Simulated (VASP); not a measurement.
# SrPd (Cmcm) in VASP: further runs

The runs below take SrPd through single point, with PBEsol.

All numbers are computed with VASP 6.6.1; they aren't measurements. Logs are shortened: lines on timing, memory, paths and dates and some standing lists are left out, and cuts for length are marked.

**1. The cell of the first run**

It takes space group Cmcm (No. 63, orthorhombic). The conventional cell has a = 4.396 Å, b = 11.657 Å, c = 4.594 Å, α = 90.00°, β = 90.00°, γ = 90.00°. Sr (site symmetry m2m) has 7 Pd at 3.12 to 3.62 Å and 2 Sr at 3.44 Å within 4.1 Å. Within 3.9 Å of Pd (site symmetry m2m) lie 2 Pd at 2.96 Å and 7 Sr at 3.12 to 3.62 Å.

**2. Single point, PBEsol (strained)**

Contents of INCAR:

```
SYSTEM = SrPd
PREC = Accurate
ENCUT = 520
EDIFF = 1E-7
ISMEAR = 0
SIGMA = 0.1
LREAL = .False.
LASPH = .True.
NELM = 100
ALGO = Normal
ISIF = 2
LWAVE = .False.
LCHARG = .False.
GGA = PS
NBANDS = 28
```

Contents of KPOINTS:

```
regular mesh
0
Gamma
  10 10 10
  0 0 0
```

Contents of POSCAR:

```
SrPd
1.0
    2.1978374691     -5.8286061061      0.0000000000
    2.1978374691      5.8286061061      0.0000000000
    0.0000000000      0.0000000000      4.5935987056
Sr Pd
2 2
Direct
    0.8904204578      0.1095795422      0.7500000000
    0.1095795422      0.8904204578      0.2500000000
    0.5799748043      0.4200251957      0.7500000000
    0.4200251957      0.5799748043      0.2500000000
```

Potentials or basis: VASP PAW PBE potentials, release 64 (Sr_sv, Pd).

Started as:

```bash
> cat potpaw_PBE.64/Sr_sv/POTCAR potpaw_PBE.64/Pd/POTCAR > POTCAR
> mpirun -np 1 vasp_std > vasp.out
```

OUTCAR:

```text
SYSTEM = SrPd
   PREC = Accurate
   ENCUT = 520
   EDIFF = 1E-7
   ISMEAR = 0
   LREAL = .False.
   LASPH = .True.
   NELM = 100
   ISIF = 2
   GGA = PS

 ion  position               nearest neighbor table
   1  0.890  0.110  0.750-   3 3.12   3 3.12   4 3.20   4 3.20   4 3.20   4 3.20   2 3.44   2 3.44
                             3 3.62   2 4.56   2 4.56   2 4.56   2 4.56
   2  0.110  0.890  0.250-   4 3.12   4 3.12   3 3.20   3 3.20   3 3.20   3 3.20   1 3.44   1 3.44
                             4 3.62   1 4.56   1 4.56   1 4.56   1 4.56
   3  0.580  0.420  0.750-   4 2.96   4 2.96   1 3.12   1 3.12   2 3.20   2 3.20   2 3.20   2 3.20
                             1 3.62
   4  0.420  0.580  0.250-   3 2.96   3 2.96   2 3.12   2 3.12   1 3.20   1 3.20   1 3.20   1 3.20
                             2 3.62

  LATTYP: Found a base centered orthorhombic cell.
 ALAT       =     4.3956749382
 B/A-ratio  =     2.6519732182
 C/A-ratio  =     1.0450269345

  Lattice vectors:

 A1 = (   2.1978374691,  -5.8286061061,   0.0000000000)
 A2 = (   2.1978374691,   5.8286061061,   0.0000000000)
 A3 = (   0.0000000000,   0.0000000000,   4.5935987056)

Analysis of symmetry for initial positions (statically):
=====================================================================
 Subroutine PRICEL returns:
 Original cell was already a primitive cell.

 Routine SETGRP: Setting up the symmetry group for a
 base centered orthorhombic supercell.

 Subroutine GETGRP returns: Found  8 space group operations
 (whereof  4 operations were pure point group operations)
 out of a pool of  8 trial point group operations.

The static configuration has the point symmetry C_2h.
 The point group associated with its full space group is D_2h.

Analysis of symmetry for dynamics (positions and initial velocities):
=====================================================================
 Subroutine PRICEL returns:
 Original cell was already a primitive cell.

 Routine SETGRP: Setting up the symmetry group for a
 base centered orthorhombic supercell.

 Subroutine GETGRP returns: Found  8 space group operations
 (whereof  4 operations were pure point group operations)
 out of a pool of  8 trial point group operations.

The dynamic configuration has the point symmetry C_2h.
 The point group associated with its full space group is D_2h.

 Subroutine INISYM returns: Found  8 space group operations
 (whereof  4 operations are pure point group operations),
 and found     1 'primitive' translations

----------------------------------------------------------------------------------------

                                     Primitive cell

  volume of cell :     117.6910

  direct lattice vectors                    reciprocal lattice vectors
     2.197837469 -5.828606106  0.000000000     0.227496349 -0.085783803  0.000000000
     2.197837469  5.828606106  0.000000000     0.227496349  0.085783803  0.000000000
     0.000000000  0.000000000  4.593598706     0.000000000  0.000000000  0.217694245

  length of vectors
     6.229216538  6.229216538  4.593598706     0.243132576  0.243132576  0.217694245

  position of ions in fractional coordinates (direct lattice)
     0.890420458  0.109579542  0.750000000
     0.109579542  0.890420458  0.250000000
     0.579974804  0.420025196  0.750000000
     0.420025196  0.579974804  0.250000000

  ion indices of the primitive-cell ions
   primitive index   ion index
                 1           1
                 2           2
                 3           3
                 4           4

----------------------------------------------------------------------------------------

 KPOINTS: regular mesh

Automatic generation of k-mesh.
 Grid dimensions read from file:
 generate k-points for:   10   10   10

 Generating k-lattice:

  Cartesian coordinates                     Fractional coordinates (reciprocal lattice)
     0.022749635 -0.008578380  0.000000000     0.100000000  0.000000000  0.000000000
     0.022749635  0.008578380  0.000000000     0.000000000  0.100000000  0.000000000
     0.000000000  0.000000000  0.021769424     0.000000000  0.000000000  0.100000000

  Length of vectors
     0.024313258  0.024313258  0.021769424

  Shift w.r.t. Gamma in fractional coordinates (k-lattice)
     0.000000000  0.000000000  0.000000000

 Subroutine IBZKPT returns following result:
 ===========================================

 Found    186 irreducible k-points:

 Following reciprocal coordinates:
            Coordinates               Weight
  0.000000  0.000000  0.000000      1.000000
  0.100000 -0.000000  0.000000      4.000000
  0.200000 -0.000000  0.000000      4.000000
  0.300000 -0.000000  0.000000      4.000000
  0.400000  0.000000  0.000000      4.000000
  0.500000 -0.000000  0.000000      2.000000
[... 16 lines left out ...]
  0.300000  0.300000  0.000000      2.000000
  0.400000  0.300000  0.000000      4.000000
 [... further k-points ...]
   k-points           NKPTS =    186   k-points in BZ     NKDIM =    186   number of bands    NBANDS=     28
   number of dos      NEDOS =    301   number of ions     NIONS =      4
   total plane-waves  NPLWV =  82944
   dimension x,y,z NGX =    48 NGY =   48 NGZ =   36
   dimension x,y,z NGXF=    96 NGYF=   96 NGZF=   72
   ions per type =               2   2
   NGX,Y,Z   is equivalent  to a cutoff of  12.81, 12.81, 13.03 a.u.
   NGXF,Y,Z  is equivalent  to a cutoff of  25.62, 25.62, 26.06 a.u.
 SYSTEM =  SrPd
   PREC   = accura    normal or accurate (medium, high low for compatibility)
   ISTART =      0    job   : 0-new  1-cont  2-samecut
   ICHARG =      2    charge: 1-file 2-atom 10-const
   ISPIN  =      1    spin polarized calculation?
   LNONCOLLINEAR =      F non collinear calculations
   LSORBIT =      F    spin-orbit coupling
   LASPH  =      T    aspherical Exc in radial PAW
   ENCUT  =  520.0 eV  38.22 Ry    6.18 a.u.  11.58 11.58  8.54*2*pi/ulx,y,z
   NELM   =    100;   NELMIN=  2; NELMDL= -5     # of ELM steps
   EDIFF  = 0.1E-06   stopping-criterion for ELM
   LREAL  =      F    real-space projection
   EDIFFG = 0.1E-05   stopping-criterion for IOM
   NSW    =      0    number of steps for IOM
   IBRION =     -1    ionic relax: 0-MD 1-quasi-New 2-CG
   NFREE  =      0    steps in history (QN), initial steepest desc. (CG)
   ISIF   =      2    stress and relaxation
   ISYM   =      2    0-nonsym 1-usesym 2-fastsym
   POTIM  = 0.5000    time-step for ionic-motion
   TEBEG  =    0.0;   TEEND  =   0.0 temperature during run
   PSTRESS=    0.0 pullay stress
   NELECT =      40.0000    total number of electrons
   NUPDOWN=      -1.0000    fix difference up-down
   EMIN   =  10.00;   EMAX   =-10.00  energy-range for DOS
   EFERMI =   0.00;   METHOD = LEGACY
   ISMEAR =     0;   SIGMA  =   0.10  broadening in eV -4-tet -1-fermi 0-gaus
   EFERMI_NEDOS =   21; number of points for ismear=-14 and -15
   IALGO  =     38    algorithm
   IMIX   =      4    mixing-type and parameters
     AMIX     =   0.40;   BMIX     =  1.00
     AMIX_MAG =   1.60;   BMIX_MAG =  1.00
  volume/ion in A,a.u.               =      29.42       198.55
  Fermi-wavevector in a.u.,A,eV,Ry     =   1.142476  2.158966 17.759021  1.305251
  Thomas-Fermi vector in A             =   2.279174
   LORBIT       =      0    0 simple, 1 ext, 2 COOP (PROOUT), +10 PAW based schemes
   GGA     = PS    functional components
   LHFCALC =     F    Hartree Fock is set to
   AEXX    =    0.0000 exact exchange contribution
   IVDW    =     0    specifies the selected vdW correction
   LEPSILON=     F    determine dielectric tensor
   LRPA    =     F    only Hartree local field effects (RPA)
 non-spin polarized calculation
 Gauss-broadening in eV      SIGMA  =   0.10
  energy-cutoff  :      520.00
  volume of cell :      117.69
 maximum number of plane-waves:      3204
 NGX is ok and might be reduce to    48
   NGX = 23   NGY = 23   NGZ = 17

 number of electron      39.9999998 magnetization

 Free energy of the ion-electron system (eV)
  ---------------------------------------------------
  ext. energy  EPLUGINS =         0.00000000
  ---------------------------------------------------
  free energy    TOTEN  =       -17.05254250 eV

  energy without entropy =      -17.04325216  energy(sigma->0) =      -17.04789733

 E-fermi :   3.3790     XC(G=0):  -9.4302

 val. band max:        3.3775221179   @ k =   0.2000  -0.0000   0.2000
 cond. band min:       3.3792952779   @ k =   0.2000   0.2000   0.2000
 fundamental gap:      0.0017731601
 Fermi energy:         3.3790293333

 k-point     1 :       0.0000    0.0000    0.0000
  band No.  band energies     occupation
      1     -31.8131      2.00000
      2     -31.7341      2.00000
      3     -14.1397      2.00000
      4     -14.0252      2.00000
      5     -13.7674      2.00000
      6     -13.7021      2.00000
[... 20 lines left out ...]
     27       7.1491      0.00000
     28       9.0777      0.00000

 k-point     2 :       0.1000   -0.0000    0.0000
  band No.  band energies     occupation
      1     -31.8125      2.00000
      2     -31.7340      2.00000
      3     -14.1368      2.00000
      4     -14.0248      2.00000
      5     -13.7797      2.00000
      6     -13.7031      2.00000
[... 20 lines left out ...]
     27       7.3702      0.00000
     28       9.0116      0.00000

 k-point     3 :       0.2000   -0.0000    0.0000
  band No.  band energies     occupation
      1     -31.8109      2.00000
      2     -31.7336      2.00000
      3     -14.1292      2.00000
      4     -14.0236      2.00000
      5     -13.8121      2.00000
      6     -13.7166      2.00000
[... 20 lines left out ...]
     27       7.9075      0.00000
     28       8.5225      0.00000

 k-point     4 :       0.3000   -0.0000    0.0000
  band No.  band energies     occupation
      1     -31.8089      2.00000
      2     -31.7332      2.00000
      3     -14.1196      2.00000
      4     -14.0221      2.00000
      5     -13.8517      2.00000
      6     -13.7397      2.00000
[... 578 lines left out ...]
     27       7.3124      0.00000
     28       8.3332      0.00000

 k-point    23 :       0.3000    0.3000    0.0000
  band No.  band energies     occupation
      1     -31.8065      2.00000
      2     -31.7337      2.00000
      3     -14.1047      2.00000
      4     -14.0169      2.00000
      5     -13.8814      2.00000
      6     -13.7640      2.00000
[... 20 lines left out ...]
     27       8.3707      0.00000
     28       8.5724      0.00000

 k-point    24 :       0.4000    0.3000    0.0000
  band No.  band energies     occupation
      1     -31.8072      2.00000
      2     -31.7349      2.00000
      3     -14.1013      2.00000
      4     -14.0133      2.00000
      5     -13.8556      2.00000
      6     -13.7461      2.00000
[... 20 lines left out ...]
     27       7.8011      0.00000
     28       8.4339      0.00000

 [... further k-points ...]

------------------------ aborting loop because EDIFF is reached ----------------------------------------

  FORCE on cell =-STRESS in cart. coord.  units (eV):
  Direction    XX          YY          ZZ          XY          YZ          ZX
  --------------------------------------------------------------------------------------
  -------------------------------------------------------------------------------------
  Total       -3.3336214     -1.0682884     -1.1491773      0.0000000     -0.0000000      0.0000000
  in kB      -45.3819892    -14.5430589    -15.6442340      0.0000000     -0.0000000      0.0000000
  external PRESSURE =     -25.1897607 kB  Pullay stress =       0.0000000 kB

 VOLUME and BASIS-vectors are now :
 -----------------------------------------------------------------------------
  energy-cutoff  :      520.00
  volume of cell :      117.69
      direct lattice vectors                 reciprocal lattice vectors
     2.197837469 -5.828606106  0.000000000     0.227496349 -0.085783803  0.000000000
     2.197837469  5.828606106  0.000000000     0.227496349  0.085783803  0.000000000
     0.000000000  0.000000000  4.593598706     0.000000000  0.000000000  0.217694245

 POSITION                                       TOTAL-FORCE (eV/Angst)
 -----------------------------------------------------------------------------------
      2.19784     -4.55121      3.44520         0.000000      1.455446      0.000000
      2.19784      4.55121      1.14840         0.000000     -1.455446     -0.000000
      2.19784     -0.93228      3.44520         0.000000      0.367522     -0.000000
      2.19784      0.93228      1.14840         0.000000     -0.367522      0.000000
 -----------------------------------------------------------------------------------
    total drift:                               -0.000000     -0.000000      0.000000

  FREE ENERGIE OF THE ION-ELECTRON SYSTEM (eV)
  ---------------------------------------------------
  free  energy   TOTEN  =       -17.0525424991 eV

  energy  without entropy=      -17.0432521590  energy(sigma->0) =      -17.04789733
```

Wall time 11 min (1 thread of AMD EPYC 7R13 (Zen 3), shared host); peak memory 0.63 GiB.

What came out:

```
Free energy            : -17.0525 eV
Pressure               : -2.5 GPa
Largest force          : 1.455 eV/Å
Band gap on the k mesh : zero (bands 20 and 21 overlap by 0.52 eV)
```

Forces on the atoms (eV/Å):
```
Sr   0.000  1.455  0.000
Sr   0.000 -1.455  0.000
Pd   0.000  0.368  0.000
Pd   0.000 -0.368  0.000
```

Caveat: the cell differs from its parent crystal (strained); the PAW data sets were made with another functional, which shifts forces and pressure a little.

**3. Single point, PBEsol (strained)**

Contents of INCAR:

```
PREC = Accurate ; ENCUT = 520
EDIFF = 1E-6 ; ISMEAR = 0
SIGMA = 0.1 ; LREAL = F
LASPH = T ; NELM = 100
ALGO = Normal ; ISIF = 2
LWAVE = F ; LCHARG = F
GGA = PS ; NBANDS = 28
```

Contents of KPOINTS:

```
Automatic mesh
0
Gamma
  10 10 10
```

Contents of POSCAR:

```
SrPd
1.0
    2.1890776715     -5.5771555834      0.0000000000
    2.1890776715      5.5771555834      0.0000000000
    0.0000000000      0.0000000000      4.1448968052
Sr Pd
2 2
Direct
    0.8710947374      0.1289052626      0.7500000000
    0.1289052626      0.8710947374      0.2500000000
    0.5550468574      0.4449531426      0.7500000000
    0.4449531426      0.5550468574      0.2500000000
```

Potentials or basis: VASP PAW PBE potentials, release 64 (Sr_sv, Pd).

Started as:

```bash
> cat potpaw_PBE.64/Sr_sv/POTCAR potpaw_PBE.64/Pd/POTCAR > POTCAR
> mpirun -np 1 vasp_std > vasp.out
```

It took 8.1 min on 1 thread of AMD EPYC 7R13 (Zen 3), shared host; peak memory 0.56 GiB.

Results (log left out):

| Item | Value |
| --- | --- |
| Free energy | -17.0728 eV |
| Pressure | 8.6 GPa |
| Largest force | 2.089 eV/Å |
| Band gap on the k mesh | zero (bands 20 and 21 overlap by 1.05 eV) |

Forces in eV/Å, atoms in the order of the input:
```
Sr   0.000  1.285  0.000
Sr   0.000 -1.285  0.000
Pd   0.000 -2.089  0.000
Pd   0.000  2.089  0.000
```

Stress tensor (GPa, compression positive):
```
 3.41  0.00  0.00
 0.00  7.36  0.00
 0.00  0.00 15.00
```

Levels at points of the mesh, in eV from the Fermi level:
| k point | band 17 | band 18 | band 19 | band 20 | band 21 | band 22 | band 23 | band 24 |
| --- | --- | --- | --- | --- | --- | --- | --- | --- |
| (0.00, 0.00, 0.00) | -2.03 | -1.74 | -1.63 | -0.56 | 1.92 | 2.38 | 2.42 | 2.64 |
| (0.50, 0.00, 0.00) | -1.91 | -1.81 | -1.66 | -1.40 | 0.35 | 0.68 | 1.72 | 2.03 |
| (0.50, 0.50, 0.00) | -2.18 | -1.76 | -1.75 | -1.60 | 1.82 | 2.72 | 2.73 | 2.80 |
| (0.00, 0.00, 0.50) | -1.95 | -1.95 | -0.74 | -0.74 | 1.61 | 1.61 | 2.02 | 2.02 |
| (0.50, 0.00, 0.50) | -1.90 | -1.90 | -0.35 | -0.35 | 1.06 | 1.06 | 1.73 | 1.73 |
| (0.50, 0.50, 0.50) | -1.98 | -1.98 | -1.29 | -1.29 | 0.72 | 0.72 | 2.82 | 2.82 |

Caveat: the cell differs from its parent crystal (strained); the stress differs along the axes, from 3 to 15 GPa; the PAW data sets were made with another functional, which shifts forces and pressure a little.
